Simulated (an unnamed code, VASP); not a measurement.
## Cross-check of SiO2 between VASP and the unnamed code

Aim: how closely do two programs agree when they are given the same cell, functional and k mesh? The cell is taken from a series of runs on this material, whose earlier steps may have relaxed, scaled, displaced or heated it; both programs get it as it stands.

Calculated with the unnamed code; plane waves, with VASP 6.6.1 beside it; PBEsol.

## 1. Starting point

It takes space group I-42d (No. 122, tetragonal). Conventional cell: a = 4.748 Å, b = 4.748 Å, c = 7.488 Å, α = 90.00°, β = 90.00°, γ = 90.00°. Si has 4 O at 1.62 Å nearest. O has 2 Si at 1.62 Å nearest. Farther neighbours and most contacts between anions are not listed.

## 2. VASP: single point, PBEsol

With cell and atoms fixed, the geometry can't cause a difference; cores, projectors, grids and the points listed under the comparison can.

Lines of VASP's logs that name or quote its potential files are left out.

INCAR reads:

```
SYSTEM = SiO2
PREC = Accurate
ENCUT = 520
EDIFF = 1E-06
NELM = 120
ISMEAR = 0
SIGMA = 0.01
LREAL = .FALSE.
ALGO = Normal
GGA = PS
NBANDS = 22
LORBIT = 11
LWAVE = .FALSE.
LCHARG = .FALSE.
ISIF = 2
LASPH = .TRUE.
GGA_COMPAT = .FALSE.
EFERMI = MIDGAP
KPAR = 2
```

POSCAR reads:

```
SiO2
1.0
   -2.3740500000      2.3740500000      3.7440000000
    2.3740500000     -2.3740500000      3.7440000000
    2.3740500000      2.3740500000     -3.7440000000
Si O
2 4
Direct
    0.7500000000      0.2500000000      0.5000000000
    0.0000000000      0.0000000000      0.0000000000
    0.8750000000      0.0016200000      0.6266200000
    0.7516200000      0.1250000000      0.1266200000
    0.3750000000      0.2483800000      0.3733800000
    0.9983800000      0.6250000000      0.8733800000
```

KPOINTS reads:

```
Automatic mesh
0
Gamma
5 5 5
0 0 0
```

Potentials, in the order of the species: Si and O (PBE family, release 64).

Run with:

```
> mpirun -np 2 vasp_std
```

Numbers of over 12 decimals in the logs are rounded to 6 here.

What it wrote:

```text
[banner, memory and clock lines left out]
running    2 mpi-ranks, on    1 nodes
 distrk:  each k-point on    1 cores,    2 groups
 distr:  one band on    1 cores,    1 groups

 POSCAR found type information on POSCAR SiO
 POSCAR found :  2 types and       6 ions
|                                                                             |
|               ----> ADVICE to this user running VASP <----                  |
|                                                                             |
|     You enforced a specific xc type in the INCAR file but a different       |
|     [... a line on the potential file left out ...]
|     I HOPE YOU KNOW WHAT YOU ARE DOING!                                     |
|                                                                             |

 LDA part: xc-table for (Slater+PW92), standard interpolation
 POSCAR, INCAR and KPOINTS ok, starting setup
 FFT: planning ... GRIDC
 FFT: planning ... GRID_SOFT
 FFT: planning ... GRID
 WAVECAR not read
 entering main loop
       N       E                     dE             d eps       ncg     rms          rms(c)
DAV:   1     0.188174147179E+03    0.18817E+03   -0.16429E+04   792   0.130E+03
DAV:   2    -0.424479394699E+02   -0.23062E+03   -0.22250E+03  1076   0.302E+02
DAV:   3    -0.549396210657E+02   -0.12492E+02   -0.12442E+02  1002   0.750E+01
DAV:   4    -0.550736848264E+02   -0.13406E+00   -0.13396E+00   972   0.881E+00
DAV:   5    -0.550757465032E+02   -0.20617E-02   -0.20611E-02   996   0.109E+00    0.200E+01
DAV:   6    -0.493585224547E+02    0.57172E+01   -0.21599E+01   966   0.302E+01    0.989E+00
DAV:   7    -0.493143076902E+02    0.44215E-01   -0.57328E-01   948   0.465E+00    0.367E+00
DAV:   8    -0.492921813402E+02    0.22126E-01   -0.34286E-02   996   0.171E+00    0.120E+00
DAV:   9    -0.492961156734E+02   -0.39343E-02   -0.13094E-02   900   0.977E-01    0.279E-01
DAV:  10    -0.492978174519E+02   -0.17018E-02   -0.28758E-03   984   0.340E-01    0.831E-02
DAV:  11    -0.492977924461E+02    0.25006E-04   -0.92114E-04   984   0.211E-01    0.240E-02
DAV:  12    -0.492977951227E+02   -0.26766E-05   -0.71374E-05   990   0.589E-02    0.127E-02
DAV:  13    -0.492977980710E+02   -0.29483E-05   -0.30637E-06   860   0.125E-02    0.456E-03
DAV:  14    -0.492977983597E+02   -0.28866E-06   -0.51757E-07   702   0.556E-03
   1 F= -.49297798E+02 E0= -.49297798E+02  d E =0.000000E+00
```

Parts of OUTCAR (step 2):

```text
ion  position               nearest neighbor table
   1  0.750  0.250  0.500-   3 1.62   4 1.62   5 1.62   6 1.62   2 3.02   2 3.02   2 3.02   2 3.02

  LATTYP: Found a body centered tetragonal cell.
 ALAT       =     4.7481000000
 C/A-ratio  =     1.5770518734

 Subroutine GETGRP returns: Found  8 space group operations
 (whereof  4 operations were pure point group operations)

The static configuration has the point symmetry S_4 .
 The point group associated with its full space group is D_2d.

 Found     18 irreducible k-points:

   k-points           NKPTS =     18   k-points in BZ     NKDIM =     18   number of bands    NBANDS=     22

   dimension x,y,z NGX =    40 NGY =   40 NGZ =   40
   dimension x,y,z NGXF=    80 NGYF=   80 NGZF=   80

   ENCUT  =  520.0 eV  38.22 Ry    6.18 a.u.   9.35  9.35  9.35*2*pi/ulx,y,z

   NELECT =      32.0000    total number of electrons

 k-points in reciprocal lattice and weights: Automatic mesh
   0.00000000  0.00000000  0.00000000       0.008
   0.20000000  0.00000000  0.00000000       0.064
   0.40000000  0.00000000 -0.00000000       0.064
   0.20000000  0.20000000  0.00000000       0.064
   0.40000000  0.20000000 -0.00000000       0.128
  -0.40000000  0.20000000  0.00000000       0.128
  -0.20000000  0.20000000  0.00000000       0.032
   0.40000000  0.40000000 -0.00000000       0.064
  -0.40000000  0.40000000  0.00000000       0.032
[...]
-0.40000000  0.40000000  0.40000000       0.032
  -0.40000000 -0.40000000  0.40000000       0.016

 average (electrostatic) potential at core
       1 -87.1496       2 -87.1496       3 -73.2918       4 -73.2918       5 -73.2918
       6 -73.2918

 E-fermi :   2.7880

 k-point     1 :       0.0000    0.0000    0.0000
  band No.  band energies     occupation
    ...
     12      -1.5612      2.00000
     13      -1.5284      2.00000
     14      -1.2276      2.00000
     15      -0.1984      2.00000
     16      -0.1984      2.00000
     17       5.7745      0.00000
     18       8.3675      0.00000
     19      10.9965      0.00000
     20      10.9968      0.00000
     21      11.1933      0.00000
    ...

 k-point     2 :       0.2000    0.0000    0.0000
  band No.  band energies     occupation
    ...
     12      -1.5807      2.00000
     13      -1.5247      2.00000
     14      -1.1075      2.00000
     15      -0.2620      2.00000
     16      -0.2528      2.00000
     17       6.4101      0.00000
     18       8.7580      0.00000
     19      10.0841      0.00000
     20      10.5678      0.00000
     21      11.1605      0.00000
    ...

 k-point     3 :       0.4000    0.0000   -0.0000
  band No.  band energies     occupation
    ...
     12      -1.6486      2.00000
     13      -1.4920      2.00000
     14      -0.9291      2.00000
     15      -0.4305      2.00000
     16      -0.3624      2.00000
     17       7.7117      0.00000
     18       9.2439      0.00000
     19       9.5805      0.00000
     20      10.0482      0.00000
     21      10.8456      0.00000
    ...

  Total        1.2086325      1.2086325      0.1900465      0.0000000      0.0000000      0.0000000
  in kB       22.9418960     22.9418960      3.6074058      0.0000000      0.0000000      0.0000000
  external PRESSURE =      16.4970659 kB  Pullay stress =       0.0000000 kB

  energy-cutoff  :      520.00
  volume of cell :       84.41
      direct lattice vectors                 reciprocal lattice vectors
    -2.374050000  2.374050000  3.744000000     0.000000000  0.210610560  0.133547009
     2.374050000 -2.374050000  3.744000000     0.210610560  0.000000000  0.133547009
     2.374050000  2.374050000 -3.744000000     0.210610560  0.210610560  0.000000000

 POSITION                                       TOTAL-FORCE (eV/Angst)
 -----------------------------------------------------------------------------------
      0.00000      2.37405      1.87200        -0.000000      0.000000      0.000000
      0.00000      0.00000      0.00000        -0.000000      0.000000      0.000000
     -0.58582      3.56107      0.93600        -0.026351     -0.000000      0.000000
     -1.18702      1.78823      2.80800        -0.000000     -0.026351      0.000000
      0.58582      1.18702      0.93600         0.026351      0.000000     -0.000000
      1.18702      2.95987      2.80800        -0.000000      0.026351     -0.000000
 -----------------------------------------------------------------------------------
    total drift:                                0.000002      0.000002      0.000002

  FREE ENERGIE OF THE ION-ELECTRON SYSTEM (eV)
  ---------------------------------------------------
  free  energy   TOTEN  =       -49.2977983597 eV

  energy  without entropy=      -49.2977983597  energy(sigma->0) =      -49.29779836

 total charge
# of ion       s       p       d       tot
------------------------------------------
    1        0.653   1.006   0.000   1.659
    2        0.653   1.006   0.000   1.659
    3        1.548   3.673   0.000   5.221
    4        1.548   3.673   0.000   5.221
    5        1.548   3.673   0.000   5.221
    6        1.548   3.673   0.000   5.221
--------------------------------------------------
tot          7.497  16.704   0.000  24.200

[... 3 further parts left out ...]
```

The run ends at a pressure of 1.65 GPa, with forces up to 0.026 eV/Å.

## 3. The unnamed code: single point, PBEsol

The unnamed code runs on its PAW soft_1 files.

The same cell, functional and mesh now go to the unnamed code, which takes its cutoff from its data sets.

input.yaml reads:

```yaml
crystal:
  lattice:
    - [-2.37405, 2.37405, 3.744]
    - [2.37405, -2.37405, 3.744]
    - [2.37405, 2.37405, -3.744]
  atoms:
    - { symbol: Si, position: [0.75, 0.25, 0.5] }
    - { symbol: Si, position: [0.0, 0.0, 0.0] }
    - { symbol: O, position: [0.875, 0.00162, 0.62662] }
    - { symbol: O, position: [0.75162, 0.125, 0.12662] }
    - { symbol: O, position: [0.375, 0.24838, 0.37338] }
    - { symbol: O, position: [0.99838, 0.625, 0.87338] }
kpoints:
  mp_grid: { grid: [5, 5, 5] }
scf:
  occupations: { method: fixed }
hamiltonian:
  xc: pbesol
  pseudopotentials:
    kind: paw
    frozen_core: stored
    paw: { folder: soft_1 }
    xc_functional: pbe
output:
  forces: false
  stress: false
  efg: { quadrupole_moments_barn: { O: -0.02558 } }
  write_density: true
  write_potential: true
  elf: true
  volumetric_format: npy
```

Run with:

```
> dft run input.yaml --threads 4 --pin off --max-ram 8192MiB --backend cpu --events-out ev --progress --plain --runs-dir out
```

What it wrote:

```text
Engine: dft, aarch64-unknown-linux-gnu
Pseudopotentials: kind: paw
Pseudopotential: Si, paw, valence charge 4, recommended cutoff 420 eV (normal), soft_1/Si.paw
Pseudopotential: O, paw, valence charge 6, recommended cutoff 420 eV (normal), soft_1/O.paw
Functional definition: PBEsol
  exchange = pbesol_x
  correlation = pbesol_c
Crystal: 6 atoms, lattice volume = 84.406 Å³
Basis set: ecut = 420 eV, 1637 PW (Γ)
Bands: 22, of which v1, the nominal top of the filled ones, is band 16 counted from 1 (15 counted from 0)
Symmetry: 8 space group operations
Space group: I-42d (ITA 122), of the structure as read, at distance tolerance 4.4e-5 Å
k-points: 18 of 125 (time reversal used)
Non-local potential: Si, projectors of the file, l = 0: 2, l = 1: 2, l = 2: 1
Non-local potential: O, projectors of the file, l = 0: 2, l = 1: 2, l = 2: 1
PAW form: soft (Blöchl's): semilocal exchange-correlation on the pseudo side does not see the compensation charge
PAW frozen core: Si, as the file was generated: the input asks for it (`frozen_core: stored`)
PAW frozen core: O, as the file was generated: the input asks for it (`frozen_core: stored`)
PAW one-centre angular grid: Si, 110 points (default); XC on 64 Gauss nodes
PAW one-centre angular grid: O, 110 points (default); XC on 64 Gauss nodes
Initial density: superposition of atomic densities (chi_scale 0.1, normalization cell, long waves kept (reshape's long-wave potential 0.00 eV rms))
Initial wavefunctions: pseudopotential atomic-orbital guess
Functional: x = pbesol(κ = 0.804, μ = 0.123457), c = pbesol(β = 0.046)
SCF iter   1: F=—  HF=-3496.117094 eV  |F-HF|=—  |Δ(HF+E_count)|=         —  Δρ=1.16e-1  dr2=1.04e1  ethr=3.10e-3  ⟨swp⟩=5.0  Hψ=1892  notcnv=0  defer=57
preconditioner: auto → none  [insulator: Δε(μ)=7.258 eV  Ē_g=17.769 eV  n_scr=14 (ndim 8)  ℏωp=22.9 eV  f_vac=0.102  ε∞_Penn≈2.7]
SCF iter   2: F=—  HF=-3493.564445 eV  |F-HF|=—  |Δ(HF+E_count)|=    2.55e0  Δρ=6.20e-2  dr2=1.38e0  ethr=3.10e-3  ⟨swp⟩=4.1  Hψ=1170  notcnv=0  defer=53
SCF iter   3: F=—  HF=-3493.210073 eV  |F-HF|=—  |Δ(HF+E_count)|=   3.54e-1  Δρ=1.93e-2  dr2=1.40e-1  ethr=3.10e-3  ⟨swp⟩=2.0  Hψ=719  notcnv=0  defer=50
SCF iter   4: F=—  HF=-3493.220415 eV  |F-HF|=—  |Δ(HF+E_count)|=   1.03e-2  Δρ=1.54e-3  dr2=1.10e-3  ethr=4.36e-4  ⟨swp⟩=2.2  Hψ=522  notcnv=0  defer=71
SCF iter   5: F=—  HF=-3493.220919 eV  |F-HF|=—  |Δ(HF+E_count)|=   5.04e-4  Δρ=2.81e-4  dr2=3.33e-5  ethr=3.44e-6  ⟨swp⟩=2.2  Hψ=671  notcnv=0  defer=72
SCF iter   6: F=—  HF=-3493.220941 eV  |F-HF|=—  |Δ(HF+E_count)|=   2.15e-5  Δρ=5.61e-5  dr2=2.02e-6  ethr=1.04e-7  ⟨swp⟩=2.0  Hψ=652  notcnv=0  defer=64
SCF iter   7: F=—  HF=-3493.220940 eV  |F-HF|=—  |Δ(HF+E_count)|=   5.95e-7  Δρ=1.23e-5  dr2=1.22e-7  ethr=6.32e-9  ⟨swp⟩=2.8  Hψ=718  notcnv=0  defer=63
SCF iter   8: F=-3493.220940 eV  HF=-3493.220940 eV  |F-HF|=1.53e-10  |Δ(HF+E_count)|=   2.05e-8  Δρ=1.12e-6  dr2=7.65e-10  ethr=3.13e-10  ⟨swp⟩=11.8  Hψ=1984  notcnv=0
SCF 1 converged in 8 iterations: F = -3493.220940 eV  dr2 = 7.65e-10
  greatest PAW one-centre occupation: 0.861 electrons in one spin orbital (limit 2), on the O atom at site 5 (counted from 0), in its partial waves of l = 0
SCF converged after 8 iterations
Free energy (F): -3493.220940 eV
Harris-Foulkes:  -3493.220940 eV  (|F-HF|=1.53e-10)
Internal energy: -3493.220940 eV  (E = F + TS)
E sigma→0 (E₀):  -3493.220940 eV
Fermi energy:    1.063756 eV
--- Per-component energies (eV) ---
  E_band       = -174.250094
  E_kinetic    = 774.841578
  E_local      = -2176.487290  (includes V_loc(G=0)·N_el)
  E_nonlocal   = 252.845491
  E_hartree    = 808.969671
  E_xc         = -396.928828
  E_vxc        = -461.420450  (∫ρ·V_xc dr)
  E_paw        = -1627.764616  (= ΣΔE_a)
  E_vpaw       = -181.972801  (= ΣTr[D̂ρ^β])
  E_aug_tail   = 0.003337  (compensation charges beyond the density's cutoff)
  E_ewald      = -1128.700283
  E_smearing   = -0.000000  (= −TS)
  E_closure    = 0.000000  (closes the sum)
  Σ components = -3493.220940   (vs F -3493.220940, Δ=0.00e0)
--- PAW observables at the nuclei: V_zz in 10²¹ V/m², potentials from the cell's mean, atoms counted from 1 ---
  atom   1  Si V_zz =    -0.556642   η = 0.0000   by run symmetry: allowed
            electrostatic potential = -1353.772135 V   contact ρ = none
  atom   2  Si V_zz =    -0.556642   η = 0.0000   by run symmetry: allowed
            electrostatic potential = -1353.772135 V   contact ρ = none
  atom   3  O  V_zz =    +9.053383   η = 0.3200   by run symmetry: allowed   C_q = -5.5997 MHz
            electrostatic potential = -617.661159 V   contact ρ = none
  atom   4  O  V_zz =    +9.053383   η = 0.3200   by run symmetry: allowed   C_q = -5.5997 MHz
            electrostatic potential = -617.661159 V   contact ρ = none
  atom   5  O  V_zz =    +9.053383   η = 0.3200   by run symmetry: allowed   C_q = -5.5997 MHz
            electrostatic potential = -617.661159 V   contact ρ = none
  atom   6  O  V_zz =    +9.053383   η = 0.3200   by run symmetry: allowed   C_q = -5.5997 MHz
            electrostatic potential = -617.661159 V   contact ρ = none
--- Band table (eV; the first three rows and the last of 18) ---
  k-point 0: bands = [... 12 lower, -0.2485, 0.0216, 1.0638, 1.0638, 7.0440, 9.6650, 12.2850, 12.2850, ... 2 higher]
  k-point 1: bands = [... 12 lower, -0.2486, 0.2448, 0.9947, 0.9996, 7.9303, 10.2529, 11.3376, 11.9351, ... 2 higher]
  k-point 2: bands = [... 12 lower, 0.0945, 0.4287, 0.8486, 0.8718, 9.7123, 10.9557, 11.0255, 11.2819, ... 2 higher]
  k-point 17: bands = [... 12 lower, -0.3945, -0.1700, 0.8285, 0.9438, 10.1272, 10.3467, 10.4395, 10.8230, ... 2 higher]
```

Elapsed: 3 s, on 4 threads of Arm Neoverse N1, shared host; peak memory 0.36 GiB.

## 4. Side by side

Known differences besides the potentials themselves: fixed occupations in the unnamed code, narrow Gaussian smearing in VASP; the cutoff is 420 eV in the unnamed code and 520 eV in VASP. Total energies have different zeros and are not compared.

Compared:

| quantity | unnamed code | VASP | difference |
| --- | --- | --- | --- |
| gap on the k mesh (eV) | 5.980 | 5.973 | +0.007 |

A gap on the mesh is an upper bound, since the band edges may lie between its points.

## 5. What came out

```
difference in gap on the k mesh (single point, PBEsol) : 0.0073 eV
```

The difference in gap on the k mesh is 0.0073 eV (single point, PBEsol), within the 0.08 eV picked in this series as the mark of a large difference. How closely two codes agree says nothing of how well the functional describes the real material.

[Lines on the potential files, build, host, timing and source positions are cut from VASP's logs without a mark.]

[Logs are printed without paths, hosts, clocks, repeated set-up lines and the standing remarks that a program may print on its own settings, such as how far it seeks lower states.]

[Hosts, paths, dates, database ids (printed as entryN), source tags and the programs' standing remarks are cut or masked in the printed files.]

[VASP runs that did not converge can be left out without a line of their own.]
